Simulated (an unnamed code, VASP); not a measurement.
**One calculation of Hf31CO64, two programs**

```xyz
96
Lattice="10.5886 0.0000 0.0000 5.2943 10.1394 0.0000 0.0000 0.0000 10.2035" Properties=species:S:1:pos:R:3 pbc="T T T"
Hf    5.4359    6.3963    1.1939
Hf    5.5114    1.3439    1.2333
Hf    2.4767    1.3326    3.8017
Hf    7.6978    6.5110    3.7076
Hf    2.8513    3.6872    1.2191
Hf    8.1051    8.8235    1.2009
Hf    5.0866    8.8267    3.7628
Hf    5.1398    3.6640    3.8231
Hf    5.4007    6.4101    6.2322
Hf    5.4850    1.3830    6.3108
Hf    2.4651    1.3339    8.8650
Hf    7.8271    6.4416    8.9471
Hf    2.8102    3.7039    6.3374
Hf    8.1332    8.7939    6.3271
Hf    5.1244    8.7651    8.8363
Hf    5.1399    3.6725    8.8827
Hf   10.7356    6.3671    1.2147
Hf   10.7560    1.3204    1.2427
Hf    7.7591    1.4164    3.8716
Hf   13.0602    6.3737    3.7161
Hf    8.0971    3.7029    1.2499
Hf   13.3823    8.8192    1.1791
Hf   10.4156    8.8028    3.7322
Hf   10.4531    3.6216    3.8155
Hf   10.8699    6.5325    6.2654
Hf   10.6958    1.3828    6.3416
Hf    7.7741    1.3861    8.7965
Hf   13.0564    6.3917    8.8839
Hf   13.4300    8.8020    6.3139
Hf   10.4361    8.8043    8.8724
Hf   10.3926    3.5956    8.9231
O     1.9440    0.3513    1.9525
O     7.2139    5.4246    1.9537
O     0.7275    0.3256    4.4756
O     5.9884    5.4437    4.4342
O     3.8155    7.4090    2.4510
O     3.8801    2.3346    2.5218
O     4.0774    7.3980    5.0119
O     4.0053    2.3129    5.0758
O     6.7231    7.8058    5.0390
O     6.5756    2.6742    5.0067
O     6.4707    7.7896    2.4900
O     6.5349    2.7479    2.4929
O     4.5754    4.7141    1.9275
O     9.8690    9.8016    1.9453
O     3.3658    4.7265    4.5237
O     8.6478    9.7755    4.5127
O     1.9087    0.3032    7.0861
O     7.5076    5.2918    6.8718
O     0.7068    0.3116    9.6271
O     6.0570    5.3942    9.5570
O     3.8436    7.3646    7.5630
O     3.8022    2.3643    7.6104
O     4.0956    7.3973   10.1081
O     4.0813    2.3085   10.1616
O     6.7410    7.7885   10.1465
O     6.7431    2.7177   10.1752
O     6.5279    7.6121    7.5834
O     6.3748    2.5534    7.7219
O     4.6453    4.7134    7.0373
O     9.8740    9.7811    7.0682
O     3.3559    4.7092    9.6103
O     8.6536    9.7783    9.5833
O     7.2319    0.3276    1.9997
O    12.4918    5.3586    1.9354
O     6.0245    0.2658    4.5304
O    11.2897    5.3771    4.5193
O     9.0993    7.4468    2.4635
O     9.1378    2.3646    2.5258
O     9.3837    7.4123    5.0159
O     9.4173    2.2745    4.9883
O    12.0486    7.7535    5.0304
O    12.0168    2.7099    5.0713
O    11.7503    7.7382    2.4803
O    11.7949    2.7083    2.5221
O     9.7920    4.7789    2.1338
O    15.1650    9.7792    1.9382
O     8.5697    4.8343    4.9246
O    13.9424    9.7831    4.5038
O     7.2577    0.3287    7.0352
O    12.4519    5.3942    7.0681
O     6.0377    0.2831    9.6722
O    11.2736    5.3731    9.5887
O     9.1860    7.3618    7.5809
O     9.3386    2.1741    7.7341
O     9.3740    7.4086   10.1390
O     9.3759    2.3649   10.2423
O    12.0244    7.7423   10.1482
O    12.0015    2.7007   10.1555
O    11.8373    7.8325    7.5920
O    11.8106    2.7708    7.5867
O     9.6794    4.7344    6.8515
O    15.2217    9.7013    6.9993
O     8.6925    4.7224    9.6256
O    13.9582    9.7761    9.5687
C     8.5399    4.9118    6.2202
```

Alike in both runs: task single point; functional r2SCAN; k mesh 1 × 1 × 1; occupations fermi-dirac, width 0.01 eV; no spin polarisation.

|  | VASP | unnamed code |
| --- | --- | --- |
| version | VASP 6.6.1 | unnamed code |
| potentials or method | VASP PAW PBE potentials, release 64 (Hf_pv, O, C) | plane-wave PAW DFT |
| plane-wave cutoff (eV) | 580 | 500 |
| valence electrons in the cell | 698 | 1194 |

The unnamed code gave:

- gap on the k mesh at the Fermi level (eV): 4.48
- rms of the force components (eV/Å): 0.056

Problem. Which values does VASP return?

Solution. gap on the k mesh at the Fermi level (eV): 4.43; rms of the force components (eV/Å): 0.074.

VASP's potentials were made for PBE, not for r2SCAN. With one functional, cell and mesh, what is left measures potentials, basis and numerics. VASP's potentials hold 698 valence electrons a cell and the unnamed code's 1194, so a difference there can come from the potentials and not from the codes.

The k mesh is coarse, so the values compare programs but aren't converged. Neither program's run includes spin-orbit coupling.

How long it took:

|  | VASP | unnamed code |
| --- | --- | --- |
| wall time | not given | 5.3 s |
| run on | 4 cores (one MPI rank each) | 4 threads |
| processor | AMD EPYC 7R13 (Zen 3) | AMD EPYC 7R13 (Zen 3) |
| GPUs | none | 1 NVIDIA H100 GPU |
| launch command | `mpirun -np 4 vasp_gam > vasp.out` | not recorded |

Each run was timed once on a shared host, so it is rough. A run may also have computed things that aren't shown. The unnamed code was a development build. These times show the scale of the cost.
